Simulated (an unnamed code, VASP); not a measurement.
**Cross-check of SbPd between VASP and the unnamed code**

Aim: how closely do two programs agree when they are given the same cell, functional and k mesh?

Program: the unnamed code. Level of theory: plane waves, with VASP 6.6.1 beside it; relaxation of cell and atoms at LDA. Results are calculated unless marked as measured.

## Step 1: The starting structure

It takes space group P6_3/mmc (No. 194, hexagonal). Conventional cell: a = 4.075 Å, b = 4.075 Å, c = 5.591 Å, α = 90.00°, β = 90.00°, γ = 120.00°. Nearest to Sb lie 6 Pd at 2.74 Å. Nearest to Pd lie 6 Sb at 2.74 Å and 2 Pd at 2.80 Å. Farther neighbours are not listed.

As a file:

```cif
data_structure
_symmetry_space_group_name_H-M 'P6_3/mmc'
_symmetry_Int_Tables_number 194
_cell_length_a 4.0753
_cell_length_b 4.0753
_cell_length_c 5.5910
_cell_angle_alpha 90.000
_cell_angle_beta 90.000
_cell_angle_gamma 120.000
_cell_volume 80.42
loop_
_atom_site_label
_atom_site_type_symbol
_atom_site_symmetry_multiplicity
_atom_site_Wyckoff_symbol
_atom_site_fract_x
_atom_site_fract_y
_atom_site_fract_z
_atom_site_occupancy
Sb1 Sb 2 c 0.33333 0.66667 0.25000 1
Pd1 Pd 2 a 0.00000 0.00000 0.00000 1
```

## Step 2: unnamed code: relaxation of cell and atoms, LDA

The unnamed code runs on its default PAW (the set named soft_2) files.

The relaxed volume is the usual yardstick between codes: its relative difference is about their pressure difference at one cell divided by the bulk modulus.

Contents of input.yaml:

```yaml
crystal:
  lattice:
    - [4.0753, 0.0, 0.0]
    - [-2.03765, 3.529313328, 0.0]
    - [0.0, 0.0, 5.591]
  atoms:
    - { symbol: Sb, position: [0.3333333333, 0.6666666667, 0.25] }
    - { symbol: Sb, position: [0.6666666667, 0.3333333333, 0.75] }
    - { symbol: Pd, position: [0.0, 0.0, 0.0] }
    - { symbol: Pd, position: [0.0, 0.0, 0.5] }
hamiltonian:
  xc: lda
  pseudopotentials: { kind: paw }
kpoints:
  mp_grid: { grid: [6, 6, 4] }
scf:
  occupations: { method: fermi_dirac, width: 0.05 }
relax:
  f_tol: 0.01
  max_steps: 60
  cell: { stress_tol: 0.05 }
output:
  forces: true
  stress: true
```

On the command line:

```
> dft run input.yaml --threads 4 --pin off --max-ram 9216MiB --backend cpu --events-out ev --progress --plain --runs-dir out
```

Numbers of over 12 decimals in the logs are rounded to 6 here.

What it wrote:

```text
Engine: dft, aarch64-unknown-linux-gnu
Pseudopotentials: kind: paw
Pseudopotential: Sb, paw, valence charge 15, recommended cutoff 420 eV (normal), Sb.paw
Pseudopotential: Pd, paw, valence charge 18, recommended cutoff 420 eV (normal), Pd.paw
Functional definition: SPW92
  exchange = slater_x
  correlation = pw_c
Crystal: 4 atoms, lattice volume = 80.415 Å³
Basis set: ecut = 420 eV, 1579 PW (Γ)
Bands: 40, of which v1, the nominal top of the filled ones, is band 33 counted from 1 (32 counted from 0)
Symmetry: 24 space group operations
Space group: P63/mmc (ITA 194), of the structure as read, at distance tolerance 4.3e-5 Å
k-points: 21 of 144
Non-local potential: Sb, projectors of the file, l = 0: 2, l = 1: 2, l = 2: 2, l = 3: 2
Non-local potential: Pd, projectors of the file, l = 0: 2, l = 1: 2, l = 2: 2, l = 3: 1
PAW form: soft (Blöchl's): semilocal exchange-correlation on the pseudo side does not see the compensation charge
PAW frozen core: Sb, regenerated for the run's functional, and the local potential with it (the file was generated under x = pbe(κ = 0.804, μ = 0.219515), c = pbe(β = 0.066725))
PAW frozen core: Pd, regenerated for the run's functional, and the local potential with it (the file was generated under x = pbe(κ = 0.804, μ = 0.219515), c = pbe(β = 0.066725))
PAW one-centre angular grid: Sb, 590 points (default); XC on 64 Gauss nodes
PAW one-centre angular grid: Pd, 590 points (default); XC on 64 Gauss nodes
Initial density: superposition of atomic densities (neutral atoms: chi_scale 0, normalization atom), corrected by the library's trained network
Initial wavefunctions: pseudopotential atomic-orbital guess
Functional: x = slater, c = lda
SCF iter   1: F=—  HF=-26362.681192 eV  |F-HF|=—  |Δ(HF+E_count)|=         —  Δρ=1.05e-2  dr2=7.62e-2  ethr=1.77e-3  ⟨swp⟩=7.0  Hψ=3523  notcnv=0  defer=4
preconditioner: auto → LDOS  [metal: Δε(μ)=0.135 eV  Ē_g=18.480 eV  σ=0.050 eV  W_gap=0.44  n_scr=22 (ndim 8)  ℏωp=29.3 eV  f_vac=0.012  D(μ)=1.35/eV (n_scr^D=2)  β→1.0]
SCF iter   2: F=—  HF=-26362.679409 eV  |F-HF|=—  |Δ(HF+E_count)|=   1.78e-3  Δρ=8.70e-3  dr2=5.87e-2  ethr=1.15e-4  ⟨swp⟩=2.2  Hψ=1766  notcnv=0  defer=36
SCF iter   3: F=—  HF=-26362.664490 eV  |F-HF|=—  |Δ(HF+E_count)|=   1.49e-2  Δρ=1.31e-3  dr2=1.16e-3  ethr=8.89e-5  ⟨swp⟩=3.0  Hψ=1608  notcnv=0  defer=36
SCF iter   4: F=—  HF=-26362.664248 eV  |F-HF|=—  |Δ(HF+E_count)|=   2.43e-4  Δρ=1.35e-4  dr2=6.17e-6  ethr=1.76e-6  ⟨swp⟩=2.0  Hψ=1050  notcnv=0  defer=36
SCF iter   5: F=—  HF=-26362.664240 eV  |F-HF|=—  |Δ(HF+E_count)|=   7.19e-6  Δρ=1.94e-5  dr2=1.76e-7  ethr=9.35e-9  ⟨swp⟩=2.6  Hψ=1608  notcnv=0  defer=36
SCF iter   6: F=-26362.664240 eV  HF=-26362.664240 eV  |F-HF|=3.56e-9  |Δ(HF+E_count)|=  8.66e-10  Δρ=3.76e-6  dr2=3.52e-9  ethr=1.52e-10  ⟨swp⟩=4.3  Hψ=2632  notcnv=0
SCF 1 converged in 6 iterations: F = -26362.664240 eV  dr2 = 3.52e-9
  greatest PAW one-centre occupation: 0.998 electrons in one spin orbital (limit 2), on the Sb atom at site 1 (counted from 0), in its partial waves of l = 2
relax step   1: F+E_penalty+E_count = -26362.66424039 eV  Δ(F+E_penalty+E_count) = +0.000e0 eV  max|allowed force component| = 1.237e-16 eV/Å  Δτ_max = 0.0000 Å  P = -2.750 GPa  Ω = 80.415 Å³  (6 SCF iters, dr2 threshold 1.00e-7 eV, accepted)
[...]
relax step   2: F+E_penalty+E_count = -26362.64892272 eV  Δ(F+E_penalty+E_count) = +1.532e-2 eV  max|allowed force component| = 1.180e-16 eV/Å  Δτ_max = 0.0000 Å  P = +4.443 GPa  Ω = 76.283 Å³  energy of the carried Pulay correction = +1.368e-3 eV  (6 SCF iters, dr2 threshold 4.00e-7 eV, rejected (line search))
[...]
relax step   3: F+E_penalty+E_count = -26362.68005974 eV  Δ(F+E_penalty+E_count) = -1.582e-2 eV  max|allowed force component| = 3.701e-17 eV/Å  Δτ_max = 0.0000 Å  P = -0.193 GPa  Ω = 78.784 Å³  energy of the carried Pulay correction = +5.318e-4 eV  (7 SCF iters, accepted)
[...]
relax step   4: F+E_penalty+E_count = -26362.68016697 eV  Δ(F+E_penalty+E_count) = -1.072e-4 eV  max|allowed force component| = 5.551e-17 eV/Å  Δτ_max = 0.0000 Å  P = -0.002 GPa  Ω = 78.669 Å³  energy of the carried Pulay correction = +5.693e-4 eV  (4 SCF iters, dr2 threshold 1.01e-7 eV, accepted)
[...]
relax step   5: F+E_penalty+E_count = -26362.67957445 eV  Δ(F+E_penalty+E_count) = +5.925e-4 eV  max|allowed force component| = 6.245e-17 eV/Å  Δτ_max = 0.0000 Å  P = +0.003 GPa  Ω = 78.669 Å³  stress off target by 3.05e-3 GPa  SCF on the basis re-selected at this cell (its energy is not comparable with the rows above)  (5 SCF iters)
basis re-selected at this cell: Δ(F+E_penalty+E_count) = +5.925e-4 eV, ΔP = +0.004 GPa vs the last step (what re-selecting the basis moved, of the pressure what is left beyond the Pulay correction that the steps carried, after the strain that the cell walked since its last selection, with what the two solves' SCF thresholds leave and, on support functions, any second-order correction that the steps lacked; it is no m [...]
SCF converged after 5 iterations
Free energy (F): -26362.679574 eV
Harris-Foulkes:  -26362.679574 eV  (|F-HF|=2.91e-11)
Internal energy: -26362.669251 eV  (E = F + TS)
E sigma→0 (E₀):  -26362.674413 eV
Entropy (-TS):   -0.010324 eV (-2.581 meV/atom)
Fermi energy:    15.517485 eV
--- Per-component energies (eV) ---
  E_band       = -638.487319
  E_kinetic    = 1451.887103
  E_local      = -7220.198756  (includes V_loc(G=0)·N_el)
  E_nonlocal   = 1181.113480
  E_hartree    = 3116.308201
  E_xc         = -614.754898
  E_vxc        = -622.262786  (∫ρ·V_xc dr)
  E_paw        = -16103.076020  (= ΣΔE_a)
  E_vpaw       = -1661.642700  (= ΣTr[D̂ρ^β])
  E_aug_tail   = 0.000372  (compensation charges beyond the density's cutoff)
  E_ewald      = -8176.427847
  E_core_change = 2.479115  (= ΣΔE_core)
  E_smearing   = -0.010324  (= −TS)
  E_closure    = -0.000000  (closes the sum)
  Σ components = -26362.679574   (vs F -26362.679574, Δ=0.00e0)
--- Forces (eV/Å), atoms counted from 1 ---
  atom   1  Sb     0.00000000    -0.00000000     0.00000000
  atom   2  Sb     0.00000000     0.00000000     0.00000000
  atom   3  Pd     0.00000000     0.00000000     0.00000000
  atom   4  Pd     0.00000000     0.00000000     0.00000000
  max |Σ_I F_I| component: 9.25e-18 eV/Å
--- Stress (GPa, compression-positive) ---
        0.003053       0.000000       0.000000
       -0.000000       0.003053       0.000000
        0.000000       0.000000       0.002008
  P = ⅓ Tr σ = 0.0027 GPa (0.027 kbar)
--- Relaxed structure (4 steps of the walk, 3 accepted, 1 SCFs on fresh bases) ---
  F+E_penalty+E_count = -26362.67957445 eV   max|allowed force component| = 6.245e-17 eV/Å   (the final SCF, on the basis selected at the relaxed cell)
  cell:  # Å, volume = 78.6695 Å³
    - [4.044483, 0.0, 0.0]
    - [-2.022242, 3.502625, 0.0]
    - [0.0, 0.0, 5.553279]
  atoms:
    - { symbol: Sb, position: [0.333333, 0.666667, 0.250000] }
    - { symbol: Sb, position: [0.666667, 0.333333, 0.75] }
    - { symbol: Pd, position: [0, 0, 0] }
    - { symbol: Pd, position: [0, 0, 0.500000] }
```

Wall time 4.2 s (4 threads of Arm Neoverse V1, shared host); peak memory 0.42 GiB.

## Step 3: VASP: relaxation of cell and atoms, LDA

The same cell, functional (in two slightly different forms), mesh and smearing now go to VASP, with its own data sets and cutoff.

Lines of VASP's logs that name or quote its potential files are left out.

Contents of INCAR:

```
SYSTEM = SbPd
PREC = Accurate
ENCUT = 520
EDIFF = 1E-06
NELM = 100
ISMEAR = -1
SIGMA = 0.05
LREAL = .FALSE.
ALGO = Normal
GGA = CA
NBANDS = 21
LORBIT = 11
LWAVE = .FALSE.
LCHARG = .FALSE.
KPAR = 2
IBRION = 2
NSW = 60
ISIF = 3
EDIFFG = -0.01
```

Contents of POSCAR:

```
SbPd
1.0
    4.0753000000      0.0000000000      0.0000000000
   -2.0376500000      3.5293133280      0.0000000000
    0.0000000000      0.0000000000      5.5910000000
Sb Pd
2 2
Direct
    0.3333333333      0.6666666667      0.2500000000
    0.6666666667      0.3333333333      0.7500000000
    0.0000000000      0.0000000000      0.0000000000
    0.0000000000      0.0000000000      0.5000000000
```

Contents of KPOINTS:

```
Automatic mesh
0
Gamma
6 6 4
0 0 0
```

The projector-augmented-wave data sets are Sb and Pd (PBE family, release 64).

On the command line:

```
> mpirun -np 2 vasp_std
```

What it wrote:

```text
[banner, memory and clock lines left out]
running    2 mpi-ranks, on    1 nodes
 distrk:  each k-point on    1 cores,    2 groups
 distr:  one band on    1 cores,    1 groups

 POSCAR found type information on POSCAR SbPd
 POSCAR found :  2 types and       4 ions
|                                                                             |
|               ----> ADVICE to this user running VASP <----                  |
|                                                                             |
|     You enforced a specific xc type in the INCAR file but a different       |
|     [... a line on the potential file left out ...]
|     I HOPE YOU KNOW WHAT YOU ARE DOING!                                     |
|                                                                             |

 LDA part: xc-table for (Slater(with rela. corr.)+CA(PZ))
 , standard interpolation
 POSCAR, INCAR and KPOINTS ok, starting setup
 FFT: planning ... GRIDC
 FFT: planning ... GRID_SOFT
 FFT: planning ... GRID
 WAVECAR not read
 entering main loop
       N       E                     dE             d eps       ncg     rms          rms(c)
DAV:   1     0.171700543106E+03    0.17170E+03   -0.12638E+04   882   0.125E+03
DAV:   2    -0.181688773236E+02   -0.18987E+03   -0.17988E+03   987   0.258E+02
DAV:   3    -0.251152740038E+02   -0.69464E+01   -0.67610E+01  1064   0.530E+01
DAV:   4    -0.252024481031E+02   -0.87174E-01   -0.87098E-01   977   0.626E+00
DAV:   5    -0.252042295484E+02   -0.17814E-02   -0.17812E-02  1032   0.948E-01    0.109E+01
DAV:   6    -0.247454037888E+02    0.45883E+00   -0.25314E+00   922   0.147E+01    0.468E+00
DAV:   7    -0.246167371042E+02    0.12867E+00   -0.43327E-01   942   0.673E+00    0.325E+00
DAV:   8    -0.245752589988E+02    0.41478E-01   -0.11799E-01   972   0.266E+00    0.296E-01
DAV:   9    -0.245743838539E+02    0.87514E-03   -0.32624E-03   957   0.412E-01    0.211E-01
DAV:  10    -0.245740909779E+02    0.29288E-03   -0.97905E-04   977   0.209E-01    0.277E-02
DAV:  11    -0.245740804844E+02    0.10493E-04   -0.90677E-05  1027   0.868E-02    0.179E-02
DAV:  12    -0.245740802442E+02    0.24025E-06   -0.77252E-06   982   0.249E-02
   1 F= -.24574080E+02 E0= -.24568471E+02  d E =-.245741E+02
 curvature:   0.00 expect dE= 0.000E+00 dE for cont linesearch  0.000E+00
 trial: gam= 0.00000 g(F)=  0.882E-47 g(S)=  0.476E-01 ort = 0.000E+00 (trialstep = 0.100E+01)
 search vector abs. value=  0.476E-01
 bond charge predicted
       N       E                     dE             d eps       ncg     rms          rms(c)
DAV:   1    -0.251485392878E+02   -0.57446E+00   -0.86251E+00   917   0.268E+01    0.559E+00
DAV:   2    -0.246840328182E+02    0.46451E+00   -0.36201E+00   932   0.182E+01    0.203E+00
DAV:   3    -0.245761093924E+02    0.10792E+00   -0.30685E-01   922   0.593E+00    0.615E-01
DAV:   4    -0.245660735994E+02    0.10036E-01   -0.48721E-02   940   0.104E+00    0.241E-01
DAV:   5    -0.245651448799E+02    0.92872E-03   -0.44573E-03   960   0.635E-01    0.195E-01
DAV:   6    -0.245653114299E+02   -0.16655E-03   -0.50059E-04   952   0.181E-01    0.486E-02
DAV:   7    -0.245652422348E+02    0.69195E-04   -0.20561E-04   955   0.144E-01    0.654E-03
DAV:   8    -0.245652444684E+02   -0.22336E-05   -0.18722E-05   967   0.249E-02    0.857E-03
DAV:   9    -0.245652443876E+02    0.80845E-07   -0.92910E-07   486   0.641E-03
   2 F= -.24565244E+02 E0= -.24560891E+02  d E =0.883586E-02
 trial-energy change:    0.008836  1 .order    0.009975   -0.047569    0.067519
 step:   0.4279(harm=  0.4133)  dis= 0.00000  next Energy=   -24.584346 (dE=-0.103E-01)
 bond charge predicted
       N       E                     dE             d eps       ncg     rms          rms(c)
DAV:   1    -0.247754385094E+02   -0.21019E+00   -0.28144E+00   917   0.155E+01    0.298E+00
DAV:   2    -0.246190770269E+02    0.15636E+00   -0.10847E+00   927   0.105E+01    0.126E+00
DAV:   3    -0.245877695743E+02    0.31307E-01   -0.94528E-02   917   0.312E+00    0.516E-01
DAV:   4    -0.245845354366E+02    0.32341E-02   -0.13679E-02   950   0.532E-01    0.118E-01
DAV:   5    -0.245844172858E+02    0.11815E-03   -0.93515E-04   950   0.287E-01    0.846E-02
DAV:   6    -0.245844422967E+02   -0.25011E-04   -0.20933E-04   942   0.128E-01    0.177E-02
DAV:   7    -0.245844324812E+02    0.98155E-05   -0.32869E-05   912   0.551E-02    0.408E-03
DAV:   8    -0.245844326755E+02   -0.19432E-06   -0.23924E-06   814   0.114E-02
   3 F= -.24584433E+02 E0= -.24579468E+02  d E =-.103524E-01
 curvature:  -0.21 expect dE=-0.185E-05 dE for cont linesearch -0.159E-05
 trial: gam=-0.01254 g(F)=  0.154E-47 g(S)=  0.894E-05 ort = 0.606E-03 (trialstep = 0.886E+00)
 search vector abs. value=  0.124E-05
 reached required accuracy - stopping structural energy minimisation
```

[end of part 1 of 2]

[Lines on the potential files, build, host, timing and source positions are cut from VASP's logs without a mark.]

[Logs are printed without paths, hosts, clocks, repeated set-up lines and the standing remarks that a program may print on its own settings, such as how far it seeks lower states.]

[Hosts, paths, dates, database ids (printed as entryN), source tags and the programs' standing remarks are cut or masked in the printed files.]
